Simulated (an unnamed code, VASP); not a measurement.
# Cross-check of Ti6O11 (amorphous TiO1.83) between VASP and the unnamed code

One calculation is typed for both programs; each brings its own data sets. How far apart do they land? Of the first pair: The structure shown is the start of the unnamed-code relaxation below; VASP solves that cell, so the two are compared at the walk's first step.

Method: plane waves, with VASP 6.6.1 beside it; PBE, in the unnamed code.

## (1) Set-up

The cell holds 68 atoms: 24 Ti and 44 O. Its edges and angles: a = 9.388 Å, b = 9.388 Å, c = 9.388 Å, α = 90.0°, β = 90.0°, γ = 90.0°. 68 atoms (24 Ti, 44 O) packed at random and pushed apart as soft spheres at 3.72 g/cm^3; MD (Langevin at fixed volume unless said) with the MACE-MP-0b2 small potential (Batatia et al., arXiv:2401.00096), steps of 2 fs: 0.7 ps at 3200 K, 3200 to 1920 K in 0.7 ps, 1920 to 300 K in 2 ps; then atoms relaxed.

## (2) the unnamed code: relaxation, PBE

The unnamed code runs on its default PAW (the set named soft_2) files.

The two programs are compared at the cell with which this relaxation starts, whose forces are those of its first step.

Contents of input.yaml:

```yaml
crystal:
  lattice:
    - [9.38829, 0.0, 0.0]
    - [0.0, 9.38829, 0.0]
    - [0.0, 0.0, 9.38829]
  atoms:
    - { symbol: Ti, position: [0.53977, 0.38638, 0.97275] }
    - { symbol: Ti, position: [0.58355, 0.83164, 0.23142] }
    - { symbol: Ti, position: [0.89962, 0.35053, 0.90282] }
    - { symbol: Ti, position: [0.23036, 0.01935, 0.61597] }
    - { symbol: Ti, position: [0.26375, 0.79322, 0.00548] }
    - { symbol: Ti, position: [0.44338, 0.29263, 0.58046] }
    - { symbol: Ti, position: [0.5799, 0.92931, 0.62632] }
    - { symbol: Ti, position: [0.66999, 0.69028, 0.4714] }
    - { symbol: Ti, position: [0.26411, 0.81051, 0.39169] }
    - { symbol: Ti, position: [0.57649, 0.73198, 0.87406] }
    - { symbol: Ti, position: [0.84475, 0.30514, 0.52304] }
    - { symbol: Ti, position: [0.77799, 0.1346, 0.12797] }
    - { symbol: Ti, position: [0.89965, 0.92547, 0.83563] }
    - { symbol: Ti, position: [0.18243, 0.2978, 0.36322] }
    - { symbol: Ti, position: [0.28205, 0.62046, 0.65198] }
    - { symbol: Ti, position: [0.97774, 0.58901, 0.40692] }
    - { symbol: Ti, position: [0.90226, 0.69935, 0.06464] }
    - { symbol: Ti, position: [0.94066, 0.93933, 0.52942] }
    - { symbol: Ti, position: [0.40858, 0.11135, 0.20526] }
    - { symbol: Ti, position: [0.40478, 0.09125, 0.8555] }
    - { symbol: Ti, position: [0.38668, 0.56834, 0.18774] }
    - { symbol: Ti, position: [0.09031, 0.08389, 0.05154] }
    - { symbol: Ti, position: [0.62041, 0.37665, 0.34582] }
    - { symbol: Ti, position: [0.24123, 0.35035, 0.87542] }
    - { symbol: O, position: [0.01338, 0.3863, 0.42241] }
    - { symbol: O, position: [0.4457, 0.08314, 0.63516] }
    - { symbol: O, position: [0.60129, 0.538, 0.87119] }
    - { symbol: O, position: [0.24509, 0.72087, 0.1956] }
    - { symbol: O, position: [0.63988, 0.29433, 0.54893] }
    - { symbol: O, position: [0.62184, 0.02397, 0.15636] }
    - { symbol: O, position: [0.95174, 0.05779, 0.18716] }
    - { symbol: O, position: [0.5645, 0.45405, 0.16659] }
    - { symbol: O, position: [0.91241, 0.12745, 0.49262] }
    - { symbol: O, position: [0.20693, 0.16563, 0.21287] }
    - { symbol: O, position: [0.05215, 0.92408, 0.69688] }
    - { symbol: O, position: [0.39479, 0.93484, 0.29626] }
    - { symbol: O, position: [0.77441, 0.95949, 0.67805] }
    - { symbol: O, position: [0.43769, 0.29905, 0.79256] }
    - { symbol: O, position: [0.50502, 0.66048, 0.34673] }
    - { symbol: O, position: [0.63603, 0.89188, 0.43254] }
    - { symbol: O, position: [0.44628, 0.20158, 0.02676] }
    - { symbol: O, position: [0.28858, 0.98891, 0.02395] }
    - { symbol: O, position: [0.76912, 0.5077, 0.43142] }
    - { symbol: O, position: [0.40978, 0.49386, 0.58271] }
    - { symbol: O, position: [0.99523, 0.61983, 0.22443] }
    - { symbol: O, position: [0.8735, 0.74901, 0.48503] }
    - { symbol: O, position: [0.48075, 0.74592, 0.06201] }
    - { symbol: O, position: [0.1253, 0.9419, 0.43161] }
    - { symbol: O, position: [0.76005, 0.26163, 0.28291] }
    - { symbol: O, position: [0.17502, 0.47387, 0.7499] }
    - { symbol: O, position: [0.46295, 0.23714, 0.34786] }
    - { symbol: O, position: [0.90357, 0.53543, 0.96097] }
    - { symbol: O, position: [0.72899, 0.28936, 0.99154] }
    - { symbol: O, position: [0.15253, 0.6513, 0.49402] }
    - { symbol: O, position: [0.04434, 0.83834, 0.98745] }
    - { symbol: O, position: [0.34375, 0.83618, 0.57854] }
    - { symbol: O, position: [0.27899, 0.4511, 0.30282] }
    - { symbol: O, position: [0.31804, 0.71422, 0.83454] }
    - { symbol: O, position: [0.21222, 0.13279, 0.8037] }
    - { symbol: O, position: [0.6031, 0.72282, 0.65616] }
    - { symbol: O, position: [0.3371, 0.46938, 0.01037] }
    - { symbol: O, position: [0.89936, 0.09364, 0.93092] }
    - { symbol: O, position: [0.24195, 0.21323, 0.53091] }
    - { symbol: O, position: [0.77046, 0.7913, 0.91553] }
    - { symbol: O, position: [0.75338, 0.74833, 0.19463] }
    - { symbol: O, position: [0.8855, 0.34126, 0.71031] }
    - { symbol: O, position: [0.52699, 0.93175, 0.83537] }
    - { symbol: O, position: [0.07586, 0.2899, 0.99112] }
kpoints:
  mp_grid: { grid: [1, 1, 1] }
hamiltonian:
  xc: pbe
scf:
  occupations: { method: fermi_dirac, width: 0.1 }
output:
  forces: true
relax:
  f_tol: 0.04
  max_steps: 250
  cell: {}
```

Run with:

```bash
$ dft run input.yaml --threads 4 --pin off --max-ram 8192MiB --backend cpu --events-out ev --progress --plain --runs-dir out
```

Numbers of over 12 decimals in the logs are rounded to 6 here.

Output:

```text
Engine: dft, aarch64-unknown-linux-gnu
Pseudopotentials: kind: paw
Pseudopotential: Ti, paw, valence charge 12, recommended cutoff 420 eV (normal), Ti.paw
Pseudopotential: O, paw, valence charge 6, recommended cutoff 420 eV (normal), O.paw
Functional definition: PBE
  parameter kappa = 0.804
  parameter beta = 0.066725
  exchange = pbe_x(kappa = kappa, mu = beta*pi^2/3)
  correlation = pbe_c(beta = beta)
Crystal: 68 atoms, lattice volume = 827.484 Å³
Basis set: ecut = 420 eV, 16279 PW (Γ), exchange–correlation on 128×128×128 points (8 copies of the dense FFT grid, shifted against one another)
Bands: 344, of which v1, the nominal top of the filled ones, is band 276 counted from 1 (275 counted from 0)
Symmetry: 1 space group operations
Space group: P1 (ITA 1), of the structure as read, at distance tolerance 9.4e-5 Å
k-points: 1
Non-local potential: Ti, projectors of the file, l = 0: 3, l = 1: 2, l = 2: 3, l = 3: 1
Non-local potential: O, projectors of the file, l = 0: 2, l = 1: 2, l = 2: 1
PAW form: soft (Blöchl's): semilocal exchange-correlation on the pseudo side does not see the compensation charge
PAW one-centre angular grid: Ti, 590 points (default); XC on 64 Gauss nodes
PAW one-centre angular grid: O, 110 points (default); XC on 64 Gauss nodes
Initial density: superposition of atomic densities (neutral atoms: chi_scale 0, normalization atom), corrected by the library's trained network
Initial wavefunctions: pseudopotential atomic-orbital guess
Functional: x = pbe(κ = 0.804, μ = 0.219515), c = pbe(β = 0.066725)
SCF iter   1: F=—  HF=-85046.610206 eV  |F-HF|=—  |Δ(HF+E_count)|=         —  Δρ=1.32e-2  dr2=3.46e0  ethr=1.77e-3  ⟨swp⟩=4.0  Hψ=1292  notcnv=0
preconditioner: auto → LDOS  [metal: Δε(μ)=0.040 eV  Ē_g=9.684 eV  σ=0.100 eV  W_gap=0.10  n_scr=250 (ndim 8)  ℏωp=24.5 eV  f_vac=0.105  D(μ)=30.80/eV (n_scr^D=250)  β→1.0]
SCF iter   2: F=—  HF=-85046.409564 eV  |F-HF|=—  |Δ(HF+E_count)|=   2.01e-1  Δρ=6.31e-3  dr2=3.26e-1  ethr=6.28e-4  ⟨swp⟩=2.0  Hψ=435  notcnv=0
SCF iter   3: F=—  HF=-85046.405042 eV  |F-HF|=—  |Δ(HF+E_count)|=   4.52e-3  Δρ=5.44e-3  dr2=2.80e-1  ethr=5.91e-5  ⟨swp⟩=2.0  Hψ=570  notcnv=0
SCF iter   4: F=—  HF=-85046.365405 eV  |F-HF|=—  |Δ(HF+E_count)|=   3.96e-2  Δρ=1.81e-3  dr2=4.11e-2  ethr=5.07e-5  ⟨swp⟩=2.0  Hψ=487  notcnv=0
SCF iter   5: F=—  HF=-85046.361512 eV  |F-HF|=—  |Δ(HF+E_count)|=   3.89e-3  Δρ=9.05e-4  dr2=1.09e-2  ethr=7.45e-6  ⟨swp⟩=2.0  Hψ=480  notcnv=0
SCF iter   6: F=—  HF=-85046.360600 eV  |F-HF|=—  |Δ(HF+E_count)|=   9.13e-4  Δρ=4.01e-4  dr2=2.51e-3  ethr=1.97e-6  ⟨swp⟩=2.0  Hψ=485  notcnv=0
SCF iter   7: F=—  HF=-85046.360470 eV  |F-HF|=—  |Δ(HF+E_count)|=   1.30e-4  Δρ=2.09e-4  dr2=6.04e-4  ethr=4.55e-7  ⟨swp⟩=2.0  Hψ=440  notcnv=0
SCF iter   8: F=—  HF=-85046.360427 eV  |F-HF|=—  |Δ(HF+E_count)|=   4.31e-5  Δρ=1.00e-4  dr2=1.21e-4  ethr=1.09e-7  ⟨swp⟩=2.0  Hψ=489  notcnv=0
SCF iter   9: F=—  HF=-85046.360416 eV  |F-HF|=—  |Δ(HF+E_count)|=   1.03e-5  Δρ=4.30e-5  dr2=2.50e-5  ethr=2.19e-8  ⟨swp⟩=2.0  Hψ=491  notcnv=0
SCF iter  10: F=—  HF=-85046.362787 eV  |F-HF|=—  |Δ(HF+E_count)|=   2.37e-3  Δρ=2.16e-5  dr2=5.85e-6  ethr=4.54e-9  ⟨swp⟩=2.0  Hψ=622  notcnv=0
SCF iter  11: F=—  HF=-85046.362787 eV  |F-HF|=—  |Δ(HF+E_count)|=   1.07e-7  Δρ=9.22e-6  dr2=1.15e-6  ethr=1.06e-9  ⟨swp⟩=2.0  Hψ=432  notcnv=0
SCF iter  12: F=—  HF=-85046.362787 eV  |F-HF|=—  |Δ(HF+E_count)|=   4.52e-8  Δρ=4.78e-6  dr2=2.79e-7  ethr=2.07e-10  ⟨swp⟩=2.0  Hψ=489  notcnv=0
SCF iter  13: F=-85046.362787 eV  HF=-85046.362787 eV  |F-HF|=3.24e-8  |Δ(HF+E_count)|=   4.07e-9  Δρ=1.87e-6  dr2=4.19e-8  ethr=1.81e-11  ⟨swp⟩=4.0  Hψ=994  notcnv=0
SCF 1 converged in 13 iterations: F = -85046.362787 eV  dr2 = 4.19e-8
  greatest PAW one-centre occupation: 0.999 electrons in one spin orbital (limit 2), on the Ti atom at site 0 (counted from 0), in its partial waves of l = 0
relax step   1: F+E_penalty+E_count = -85046.36278730 eV  Δ(F+E_penalty+E_count) = +0.000e0 eV  max|allowed force component| = 6.869e-1 eV/Å  Δτ_max = 0.0000 Å  P = +0.746 GPa  Ω = 827.484 Å³  (13 SCF iters, dr2 threshold 1.00e-7 eV, accepted)
Crystal: 68 atoms, lattice volume = 834.286 Å³
Basis set: ecut = 420 eV, 16291 PW (Γ), exchange–correlation on 128×128×128 points (8 copies of the dense FFT grid, shifted against one another)
Initial density: handed on by an earlier stage of this run
Initial wavefunctions: those handed on with the density
iter 1 solved again at ethr=9.14e-5 eV; its pass at ethr=3.10e-3 eV (dr2=5.05e-1 eV) is discarded
SCF iter   1: F=—  HF=-85046.854577 eV  |F-HF|=—  |Δ(HF+E_count)|=         —  Δρ=6.87e-3  dr2=5.04e-1  ethr=9.14e-5  ⟨swp⟩=1.0  Hψ=1879  notcnv=0
preconditioner: auto → LDOS  [metal: Δε(μ)=0.071 eV  Ē_g=9.710 eV  σ=0.100 eV  W_gap=0.18  n_scr=250 (ndim 8)  ℏωp=24.4 eV  f_vac=0.111  D(μ)=36.06/eV (n_scr^D=306)  β→1.0]
[...]
atom  21  Ti    -0.00013664    -0.00203513    -0.00067477
  atom  22  Ti     0.01155380     0.00113354     0.00696180
  atom  23  Ti     0.01145407    -0.00597439     0.00813633
  atom  24  Ti    -0.01242734     0.00617774    -0.00483942
  atom  25  O      0.01159628    -0.00900492    -0.01137002
  atom  26  O     -0.00934430     0.00088250    -0.00693916
  atom  27  O     -0.00086284    -0.00705518     0.00262734
  atom  28  O      0.00519390    -0.00173084    -0.00341539
  atom  29  O     -0.00482185    -0.00774506     0.00048013
  atom  30  O     -0.00243692    -0.00658785    -0.00533726
  atom  31  O     -0.01341713     0.02105175     0.00114100
  atom  32  O     -0.00170208     0.00683451    -0.01275414
  atom  33  O      0.00117990     0.01334518    -0.00129619
  atom  34  O      0.00286205    -0.00025843    -0.00421985
  atom  35  O      0.00293812     0.00028662     0.00576424
  atom  36  O     -0.00147529    -0.00227845     0.00144911
  atom  37  O      0.00312586    -0.00479590     0.00452504
  atom  38  O      0.00101999     0.00185744     0.00447586
  atom  39  O      0.00147804     0.00332346     0.00075236
  atom  40  O     -0.00140540    -0.00336079    -0.00351891
  atom  41  O      0.00249815     0.00359408    -0.00403372
  atom  42  O      0.00142242    -0.00803359    -0.00109207
  atom  43  O     -0.00435034     0.00184290     0.00196977
  atom  44  O     -0.00359954    -0.00183846    -0.00002339
[...]
atom  61  O      0.00465729    -0.00704290    -0.00522177
  atom  62  O     -0.00043938    -0.01378451    -0.01509548
  atom  63  O      0.00864259    -0.00444232    -0.00327698
  atom  64  O     -0.00116069    -0.00546775    -0.00076506
  atom  65  O     -0.01180744     0.00250733     0.00136774
  atom  66  O      0.00723450     0.00261754    -0.02099461
  atom  67  O      0.00377079     0.00311643    -0.00035015
  atom  68  O     -0.00234573    -0.00903427    -0.00667005
  max |Σ_I F_I| component: 9.13e-6 eV/Å
--- Stress (GPa, compression-positive) ---
       -0.007121       0.017839      -0.012815
        0.017839      -0.019323      -0.008181
       -0.012815      -0.008181      -0.002580
  P = ⅓ Tr σ = -0.0097 GPa (-0.097 kbar)
--- Relaxed structure (16 steps of the walk, 15 accepted, 3 SCFs on fresh bases) ---
  F+E_penalty+E_count = -85047.60582957 eV   max|allowed force component| = 2.624e-2 eV/Å   (the final SCF, on the basis selected at the relaxed cell)
  cell:  # Å, volume = 836.9502 Å³
    - [9.101207, -0.017730, 0.074678]
    - [-0.017730, 9.817965, -0.283486]
    - [0.074678, -0.283486, 9.375362]
  atoms:
    - { symbol: Ti, position: [0.538560, 0.394506, 0.973441] }
    - { symbol: Ti, position: [0.580296, 0.848121, 0.239675] }
    - { symbol: Ti, position: [0.893651, 0.354286, 0.901728] }
    - { symbol: Ti, position: [0.233745, 0.025316, 0.615579] }
    - { symbol: Ti, position: [0.267673, 0.794226, 0.0064766] }
    - { symbol: Ti, position: [0.446167, 0.282382, 0.574642] }
    - { symbol: Ti, position: [0.571572, 0.918199, 0.636418] }
    - { symbol: Ti, position: [0.663753, 0.696653, 0.462359] }
    - { symbol: Ti, position: [0.274820, 0.807699, 0.390636] }
    - { symbol: Ti, position: [0.568753, 0.731460, 0.863844] }
    - { symbol: Ti, position: [0.857784, 0.284900, 0.521840] }
    - { symbol: Ti, position: [0.784441, 0.130611, 0.118670] }
    - { symbol: Ti, position: [0.907658, 0.908685, 0.839856] }
    - { symbol: Ti, position: [0.209762, 0.308241, 0.371400] }
    - { symbol: Ti, position: [0.274702, 0.598178, 0.656704] }
    - { symbol: Ti, position: [0.977675, 0.581426, 0.403419] }
    - { symbol: Ti, position: [0.897685, 0.692738, 0.062223] }
    - { symbol: Ti, position: [0.934617, 0.930992, 0.534231] }
    - { symbol: Ti, position: [0.402439, 0.111825, 0.205159] }
    - { symbol: Ti, position: [0.417365, 0.097080, 0.863610] }
    - { symbol: Ti, position: [0.382773, 0.573753, 0.186642] }
    - { symbol: Ti, position: [0.101685, 0.104192, 0.044206] }
    - { symbol: Ti, position: [0.631980, 0.373705, 0.336446] }
    - { symbol: Ti, position: [0.239027, 0.353667, 0.875069] }
    - { symbol: O, position: [0.019251, 0.385599, 0.434548] }
    - { symbol: O, position: [0.458076, 0.091583, 0.649068] }
    - { symbol: O, position: [0.595444, 0.541520, 0.887264] }
    - { symbol: O, position: [0.236602, 0.727013, 0.189687] }
    - { symbol: O, position: [0.651438, 0.302104, 0.539248] }
    - { symbol: O, position: [0.624273, 0.030711, 0.166156] }
    - { symbol: O, position: [0.956668, 0.058873, 0.175684] }
    - { symbol: O, position: [0.562770, 0.461584, 0.178090] }
    - { symbol: O, position: [0.900033, 0.109302, 0.494131] }
    - { symbol: O, position: [0.201931, 0.186032, 0.211590] }
    - { symbol: O, position: [0.060623, 0.927908, 0.697960] }
    - { symbol: O, position: [0.384181, 0.948218, 0.294740] }
    - { symbol: O, position: [0.776755, 0.941426, 0.687225] }
    - { symbol: O, position: [0.437276, 0.304176, 0.797856] }
    - { symbol: O, position: [0.480283, 0.689700, 0.347148] }
    - { symbol: O, position: [0.638591, 0.898568, 0.437650] }
    - { symbol: O, position: [0.446772, 0.205362, 0.035308] }
    - { symbol: O, position: [0.283034, 0.986059, 0.022607] }
    - { symbol: O, position: [0.756553, 0.520163, 0.418251] }
    - { symbol: O, position: [0.401751, 0.472702, 0.578152] }
    - { symbol: O, position: [0.983870, 0.606426, 0.222053] }
    - { symbol: O, position: [0.877799, 0.745563, 0.479879] }
    - { symbol: O, position: [0.478360, 0.754926, 0.060891] }
    - { symbol: O, position: [0.124920, 0.933785, 0.437315] }
[...]
- { symbol: O, position: [0.328682, 0.471483, 0.00894117] }
    - { symbol: O, position: [0.905016, 0.076941, 0.929755] }
    - { symbol: O, position: [0.238352, 0.201872, 0.533579] }
    - { symbol: O, position: [0.769541, 0.779251, 0.907550] }
    - { symbol: O, position: [0.750096, 0.758196, 0.188576] }
    - { symbol: O, position: [0.894405, 0.324472, 0.710349] }
    - { symbol: O, position: [0.520560, 0.932319, 0.847435] }
    - { symbol: O, position: [0.070548, 0.296104, 0.987320] }
```

It took 3.1 min on 4 threads of Arm Neoverse V1, shared host; peak memory 1.2 GiB.

(Continued in part 2 of 2.)

[Lines on the potential files, build, host, timing and source positions are cut from VASP's logs without a mark.]

[Logs are printed without paths, hosts, clocks, repeated set-up lines and the standing remarks that a program may print on its own settings, such as how far it seeks lower states.]

[Hosts, paths, dates, database ids (printed as entryN), source tags and the programs' standing remarks are cut or masked in the printed files.]

[VASP runs that did not converge can be left out without a line of their own.]
